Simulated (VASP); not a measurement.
## TaSe2: band structure with PBE+D3(BJ)

The system is TaSe2, a slab with vacuum.

```xyz
3
Lattice="3.4383 0.0000 0.0000 -1.7192 2.9777 0.0000 0.0000 0.0000 21.3312" Properties=species:S:1:pos:R:3 pbc="T T T"
Se    0.0000    1.9851    8.9839
Se    0.0000    1.9851   12.3473
Ta    1.7192    0.9926   10.6656
```

| Quantity | Value |
| --- | --- |
| Program | VASP 6.6.1 |
| Task | band structure |
| Functional | PBE |
| Dispersion | D3(BJ) |
| Potentials or basis | VASP PAW PBE potentials, release 64 (Se, Ta_pv) |
| Cutoff | 520 eV |
| k mesh | 12 × 12 × 1 |
| Occupations | gaussian, width 0.03 eV |
| Spin | collinear spin, ferromagnetic start |
| Starting moments | [0.0, 0.0, 1.0] μB |
| Dipole correction | yes |
| Further INCAR settings | ALGO = Normal; EDIFF = 1e-06; NBANDS = 22; AMIX = 0.2; BMIX = 0.0001 |

| Property | Result |
| --- | --- |
| Band gap along the path | none (metal or under the smearing width) |
| Net moment | -0.01 μB per cell |
| Valence electrons inside the program's atomic spheres | Se 3.89; Ta 8.76 |
| Dispersion energy per atom | -0.315 eV |
| Work function of the upper face | 5.39 eV |
| Work function of the lower face | 5.39 eV |

Levels at points of the mesh, in eV from the Fermi level:
Spin up:
```tsv
k point	band 9	band 10	band 11	band 12	band 13	band 14
(0.00, 0.00, 0.00)	-1.59	-0.77	-0.77	0.68	3.29	3.29
(0.50, 0.00, 0.00)	-2.43	-1.54	-0.82	-0.33	3.25	3.57
```
Spin down:
```csv
k point,band 7,band 8,band 9,band 10,band 11,band 12,band 13,band 14,band 15,band 16
"(0.00, 0.00, 0.00)",-1.84,-1.84,-1.59,-0.77,-0.77,0.68,3.29,3.29,3.38,3.38
"(0.50, 0.00, 0.00)",-4.32,-3.57,-2.43,-1.54,-0.82,-0.33,3.24,3.57,4.15,4.72
```

It took 11 min on 1 thread of Intel(R) Xeon(R) Platinum 8488C (Sapphire Rapids), with other jobs on the host, peak memory 0.52 GiB.

Caveat: spin-orbit coupling is left out, which moves the levels of the heavy elements.
